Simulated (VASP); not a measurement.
## Energy against moment in CoSn

Aim: the energy of CoSn as a function of its total moment. The start is a computed cell from the Materials Project.

Main program and level: VASP 6.6.1; PBE, DFT+U (Co d 2 eV), spin-polarised from a ferromagnetic start; plane waves and PAW (Sn, Co), in the first sound run; inputs show where later runs differ.

Report form: the programs' logs are mostly left out.

## (1) Starting point

Symmetry: P6/mmm, No. 191, hexagonal system. Conventional cell: a = 5.246 Å, b = 5.246 Å, c = 4.188 Å, α = 90.00°, β = 90.00°, γ = 120.00°. Nearest to Sn lie 6 Co at 2.62 Å. Nearest to Sn lie 6 Co at 2.58 Å. Nearest to Co lie 6 Sn at 2.58 to 2.62 Å and 4 Co at 2.62 Å. Farther neighbours are not listed.

Coordinates:

```cif
data_structure
_symmetry_space_group_name_H-M 'P 1'
_symmetry_Int_Tables_number 1
_cell_length_a 5.2460
_cell_length_b 5.2460
_cell_length_c 4.1876
_cell_angle_alpha 90.000
_cell_angle_beta 90.000
_cell_angle_gamma 120.000
_cell_volume 99.81
loop_
_atom_site_label
_atom_site_type_symbol
_atom_site_fract_x
_atom_site_fract_y
_atom_site_fract_z
_atom_site_occupancy
Sn1 Sn 0.00000 0.00000 0.00000 1
Sn2 Sn 0.33333 0.66667 0.50000 1
Sn3 Sn 0.66667 0.33333 0.50000 1
Co4 Co 0.50000 0.00000 0.00000 1
Co5 Co 0.50000 0.50000 0.00000 1
Co6 Co 0.00000 0.50000 0.00000 1
```

## (2) Free moment

The unconstrained run gives the moment and the energy to count from.

INCAR reads:

```
SYSTEM = CoSn
PREC = Accurate
ENCUT = 350
EDIFF = 1E-06
NELM = 150
ISMEAR = 0
SIGMA = 0.1
LREAL = .FALSE.
ALGO = Normal
GGA = PE
NBANDS = 31
ISPIN = 2
MAGMOM = 0 0 0 2 2 2
LDAU = .TRUE.
LDAUTYPE = 2
LDAUL = -1 2
LDAUU = 0 2
LDAUJ = 0 0
LDAUPRINT = 1
LASPH = .TRUE.
LMAXMIX = 4
LORBIT = 11
LWAVE = .FALSE.
LCHARG = .FALSE.
AMIX = 0.2
BMIX = 1E-04
AMIX_MAG = 0.8
BMIX_MAG = 1E-04
NEDOS = 1500
```

POSCAR reads:

```
CoSn
1.0
    5.2460399276      0.0000000000      0.0000000000
   -2.6230199638      4.5432038466      0.0000000000
    0.0000000000      0.0000000000      4.1875903000
Sn Co
3 3
Direct
    0.0000000000      0.0000000000      0.0000000000
    0.3333333333      0.6666666667      0.5000000000
    0.6666666667      0.3333333333      0.5000000000
    0.5000000000      0.0000000000      0.0000000000
    0.5000000000      0.5000000000      0.0000000000
    0.0000000000      0.5000000000      0.0000000000
```

KPOINTS reads:

```
Automatic mesh
0
Gamma
6 6 6
0 0 0
```

PAW data sets: Sn and Co (PBE family, release 64).

Launch:

```
> mpirun -np 1 vasp_std
```

Run time: 2.3 min. Hardware: 1 MPI rank of Intel Xeon Platinum 8175M at 2.50GHz (Skylake/Cascade Lake), shared host; peak memory 0.23 GiB.

The magnetic state follows from one typed start and may not be the lowest. The k-mesh is coarse for a metal. A U on the itinerant d states of such a compound is hard to justify; it moves the bands at the Fermi level and favours large moments. The data set Sn keeps the semicore shell frozen, which is cheaper and a little less accurate.

Numbers from this step:

| Property | Result |
| --- | --- |
| electronic steps | 20 |
| electrons | 39 |
| free energy (TOTEN) | -27.70 eV |
| energy at zero smearing | -27.68 eV |
| Fermi energy | 8.191 eV |
| moment of the cell, from the last line of the log | 2.446 μB |
| metallic | yes |
| DOS at the Fermi level | 5.515 states/eV/cell |

Spin moment in the PAW sphere by atom:

```
atom  spin moment in the PAW sphere (μB)
 Sn1                              -0.093
 Sn2                              -0.066
 Sn3                              -0.066
 Co4                               0.894
 Co5                               0.894
 Co6                               0.894
```

The density of states has structure finer than the step of the table below, so its rows give means over 1 eV, whole bins alone (the curve runs from -12.0 to 7.91 eV). Peaks (eV: height): total up -4.0: 3.53, -2.8: 6.53, -2.0: 7.72, -1.5: 6.67; total down -2.5: 4.78, -2.1: 6.34, -0.7: 7.47, 0.0: 4.22; Sn s up -8.8: 0.741, -8.3: 0.625, -7.7: 0.902, -7.1: 0.613; Sn s down -8.8: 0.719, -8.3: 0.618, -7.6: 0.882, -7.2: 0.651; Sn p up -4.8: 0.819, -4.4: 0.944, -4.0: 0.747, -2.9: 0.903.

Means over bins of 0.069 eV. Density of states against energy, zero at the Fermi level; means over each step; 7 of 14 lines; values in states/eV/cell:

```
energy (eV)  total up  total down  Sn s up  Sn s down  Sn p up  Sn p down  Sn d up
        -11     0.279       0.286    0.167      0.172   0.0100     0.0105   2.5e-4
        -10     0.403       0.401    0.239      0.239   0.0266     0.0270  0.00140
         -9     0.669       0.662    0.393      0.390   0.0583     0.0588  0.00467
         -8     0.959       0.915    0.594      0.573   0.0647     0.0683  0.00964
         -7     0.511       0.530    0.316      0.346   0.0335     0.0343  0.00717
         -6     0.589       0.410    0.119      0.119    0.158      0.107  0.00718
         -5      1.00       0.934   0.0404     0.0653    0.383      0.395   0.0148
         -4      2.84        1.55   0.0652     0.0746    0.670      0.565   0.0437
         -3      4.96        2.35   0.0242     0.0424    0.623      0.640   0.0932
         -2      5.34        4.96   0.0395     0.0118    0.261      0.699    0.123
         -1      2.43        3.89   0.0183    0.00398    0.190      0.106   0.0528
          0      1.55        2.84   0.0713     0.0316    0.347      0.200   0.0449
          1      1.12        2.20   0.0871     0.0690    0.336      0.294   0.0513
          2     0.862        1.13    0.107     0.0921    0.273      0.286   0.0454
          3      1.15        1.35   0.0988      0.146    0.396      0.393   0.0952
          4      1.55        1.45   0.0743     0.0715    0.532      0.452    0.186
          5      1.30        1.41   0.0489     0.0635    0.428      0.458    0.187
          6      1.09        1.02   0.0429     0.0326    0.258      0.246    0.236
          7      1.19        1.34   0.0496     0.0556    0.176      0.209    0.326
```

## (3) Fixed spin moment, fixed moment 0

This step: PBE, DFT+U (Co d 2 eV), zero-moment start; plane waves and PAW (Sn, Co) (VASP 6.6.1).

NUPDOWN fixes the difference of up and down electrons.

Changes to INCAR since step 2:

```diff
@@ -12,3 +12,3 @@
 ISPIN = 2
-MAGMOM = 0 0 0 2 2 2
+MAGMOM = 0 0 0 0 0 0
 LDAU = .TRUE.
@@ -28,2 +28,2 @@
 BMIX_MAG = 1E-04
-NEDOS = 1500
+NUPDOWN = 0
```

POSCAR is that of step 2.

KPOINTS is that of step 2.

Launch:

```
> mpirun -np 1 vasp_std
```

The job ended after 1.9 min (1 MPI rank; peak memory 0.23 GiB).

This run allows spin, but its moments start at zero, where symmetry between the spins tends to hold them, although Co can carry a moment. Its electron count is odd, so without a moment it is a metal by construction. A U on the itinerant d states of such a compound is hard to justify; it moves the bands at the Fermi level.

This step gave:

* electronic steps: 17
* free energy (TOTEN): -27.77 eV
* energy at zero smearing: -27.76 eV

The spin moment in the PAW sphere vanishes on all atoms.

Energy at zero smearing: -27.75564 eV.

## (4) Fixed spin moment, fixed moment 0.52

This step: PBE, DFT+U (Co d 2 eV), spin-polarised, total moment fixed; plane waves and PAW (Sn, Co) (VASP 6.6.1).

Changes to INCAR since step 3:

```diff
@@ -12,3 +12,3 @@
 ISPIN = 2
-MAGMOM = 0 0 0 0 0 0
+MAGMOM = 0 0 0 0.17 0.17 0.17
 LDAU = .TRUE.
@@ -28,2 +28,2 @@
 BMIX_MAG = 1E-04
-NUPDOWN = 0
+NUPDOWN = 0.52
```

POSCAR is that of step 3.

KPOINTS is that of step 3.

Launch:

```
> mpirun -np 1 vasp_std
```

Run time: 1.9 min. Hardware: 1 MPI rank; peak memory 0.23 GiB.

This step gave:

```
free energy (TOTEN)                               : -27.76 eV
energy at zero smearing                           : -27.75 eV
moment of the cell, from the last line of the log : 0.52 μB
```

Spin moment in the PAW sphere by atom:

```
atom  spin moment in the PAW sphere (μB)
 Sn1                              -0.016
 Sn2                               0.004
 Sn3                               0.004
 Co4                               0.173
 Co5                               0.173
 Co6                               0.173
```

Energy at zero smearing: -27.75249 eV.

The run ends at a pressure of 1.71 GPa.

## (5) Fixed spin moment, fixed moment 1.05

Changes to INCAR since step 4:

```diff
@@ -12,3 +12,3 @@
 ISPIN = 2
-MAGMOM = 0 0 0 0.17 0.17 0.17
+MAGMOM = 0 0 0 0.35 0.35 0.35
 LDAU = .TRUE.
@@ -28,2 +28,2 @@
 BMIX_MAG = 1E-04
-NUPDOWN = 0.52
+NUPDOWN = 1.05
```

POSCAR is that of step 4.

KPOINTS is that of step 4.

Launch:

```
> mpirun -np 1 vasp_std
```

The job ended after 7 min (1 MPI rank; peak memory 0.23 GiB).

Spin moment in the PAW sphere by atom:

```
atom  spin moment in the PAW sphere (μB)
 Sn1                               0.000
 Sn2                               0.001
 Sn3                               0.001
 Co4                               0.336
 Co5                               0.336
 Co6                               0.336
```

Energy at zero smearing: -27.69373 eV.

The run ends at a pressure of 1.95 GPa.

## (6) Fixed spin moment, fixed moment 1.57

Changes to INCAR since step 5:

```diff
@@ -12,3 +12,3 @@
 ISPIN = 2
-MAGMOM = 0 0 0 0.35 0.35 0.35
+MAGMOM = 0 0 0 0.52 0.52 0.52
 LDAU = .TRUE.
@@ -28,2 +28,2 @@
 BMIX_MAG = 1E-04
-NUPDOWN = 1.05
+NUPDOWN = 1.57
```

POSCAR is that of step 5.

KPOINTS is that of step 5.

Launch:

```
> mpirun -np 1 vasp_std
```

It took 8.1 min on 1 MPI rank; peak memory 0.24 GiB.

Spin moment in the PAW sphere by atom:

```
atom  spin moment in the PAW sphere (μB)
 Sn1                              -0.090
 Sn2                              -0.036
 Sn3                              -0.036
 Co4                               0.572
 Co5                               0.572
 Co6                               0.572
```

Energy at zero smearing: -27.67030 eV.

The run ends at a pressure of 4.25 GPa.

## (7) Fixed spin moment, fixed moment 2.1

Changes to INCAR since step 6:

```diff
@@ -12,3 +12,3 @@
 ISPIN = 2
-MAGMOM = 0 0 0 0.52 0.52 0.52
+MAGMOM = 0 0 0 0.7 0.7 0.7
 LDAU = .TRUE.
@@ -28,2 +28,2 @@
 BMIX_MAG = 1E-04
-NUPDOWN = 1.57
+NUPDOWN = 2.1
```

POSCAR is that of step 6.

KPOINTS is that of step 6.

Launch:

```
> mpirun -np 1 vasp_std
```

Elapsed: 2.3 min, on 1 MPI rank; peak memory 0.23 GiB.

Spin moment in the PAW sphere by atom:

```
atom  spin moment in the PAW sphere (μB)
 Sn1                              -0.105
 Sn2                              -0.063
 Sn3                              -0.063
 Co4                               0.784
 Co5                               0.784
 Co6                               0.784
```

Energy at zero smearing: -27.67736 eV.

The run ends at a pressure of 4.34 GPa.

## (8) Fixed spin moment, fixed moment 2.62

Changes to INCAR since step 7:

```diff
@@ -12,3 +12,3 @@
 ISPIN = 2
-MAGMOM = 0 0 0 0.7 0.7 0.7
+MAGMOM = 0 0 0 0.87 0.87 0.87
 LDAU = .TRUE.
@@ -28,2 +28,2 @@
 BMIX_MAG = 1E-04
-NUPDOWN = 2.1
+NUPDOWN = 2.62
```

POSCAR is that of step 7.

KPOINTS is that of step 7.

Launch:

```
> mpirun -np 1 vasp_std
```

Elapsed: 2.1 min, on 1 MPI rank; peak memory 0.23 GiB.

Spin moment in the PAW sphere by atom:

```
atom  spin moment in the PAW sphere (μB)
 Sn1                              -0.082
 Sn2                              -0.065
 Sn3                              -0.065
 Co4                               0.945
 Co5                               0.945
 Co6                               0.945
```

Energy at zero smearing: -27.68046 eV.

The run ends at a pressure of 5.02 GPa.

## (9) Fixed spin moment, fixed moment 3.14

Changes to INCAR since step 8:

```diff
@@ -12,3 +12,3 @@
 ISPIN = 2
-MAGMOM = 0 0 0 0.87 0.87 0.87
+MAGMOM = 0 0 0 1.05 1.05 1.05
 LDAU = .TRUE.
@@ -28,2 +28,2 @@
 BMIX_MAG = 1E-04
-NUPDOWN = 2.62
+NUPDOWN = 3.14
```

POSCAR is that of step 8.

KPOINTS is that of step 8.

Launch:

```
> mpirun -np 1 vasp_std
```

Run time: 2 min. Hardware: 1 MPI rank; peak memory 0.23 GiB.

Energy at zero smearing: -27.66362 eV.

The run ends at a pressure of 5.91 GPa.

## (10) Fixed spin moment, fixed moment 3.67

Changes to INCAR since step 9:

```diff
@@ -12,3 +12,3 @@
 ISPIN = 2
-MAGMOM = 0 0 0 1.05 1.05 1.05
+MAGMOM = 0 0 0 1.22 1.22 1.22
 LDAU = .TRUE.
@@ -28,2 +28,2 @@
 BMIX_MAG = 1E-04
-NUPDOWN = 3.14
+NUPDOWN = 3.67
```

POSCAR is that of step 9.

KPOINTS is that of step 9.

Launch:

```
> mpirun -np 1 vasp_std
```

Run time: 1.9 min. Hardware: 1 MPI rank; peak memory 0.23 GiB.

Spin moment in the PAW sphere by atom:

```
atom  spin moment in the PAW sphere (μB)
 Sn1                                0.00
 Sn2                               -0.04
 Sn3                               -0.04
 Co4                                1.23
 Co5                                1.23
 Co6                                1.23
```

Energy at zero smearing: -27.63559 eV.

The run ends at a pressure of 6.77 GPa.

## (11) Summary

This step: fixed spin moments, PBE, DFT+U (Co d 2 eV); plane waves and PAW (VASP 6.6.1).

Derived from the runs above.

Numbers from this step:

| Item | Value |
| --- | --- |
| free moment | 2.446 μB |
| magnetic energy | -24.01 meV/magnetic atom |

Energy above the free run against moment of the cell:

```
moment of the cell (μB)  energy above the free run (meV/magnetic atom)
                   0.00                                          -24.0
                   0.52                                          -23.0
                   1.05                                          -3.38
                   1.57                                           4.43
                   2.10                                           2.08
                   2.62                                           1.05
                   3.14                                           6.66
                   3.67                                           16.0
```

## (12) What came out

```json
{"free moment": "2.45 μB"}
```

Left free, the cell holds 2.45 μB. Forcing 3.67 μB costs 16 meV a magnetic atom. With U the runs can end in different orbital states, so steps in the curve are no smooth property of the moment. The state without moment lies level with the free run or below it. U on a cell of metallic elements alone is a test of sensitivity more than a model of the material.

[Lines on the potential files, build, host, timing and source positions are cut from VASP's logs without a mark.]

[Logs are printed without paths, hosts, clocks, repeated set-up lines and the standing remarks that a program may print on its own settings, such as how far it seeks lower states.]

[Hosts, paths, dates, database ids (printed as entryN), source tags and the programs' standing remarks are cut or masked in the printed files.]

[Runs that stopped without an error message from VASP are left out.]

[In band tables of VASP the shares of atoms and orbitals are scaled to a sum of 1 inside the atoms' spheres.]
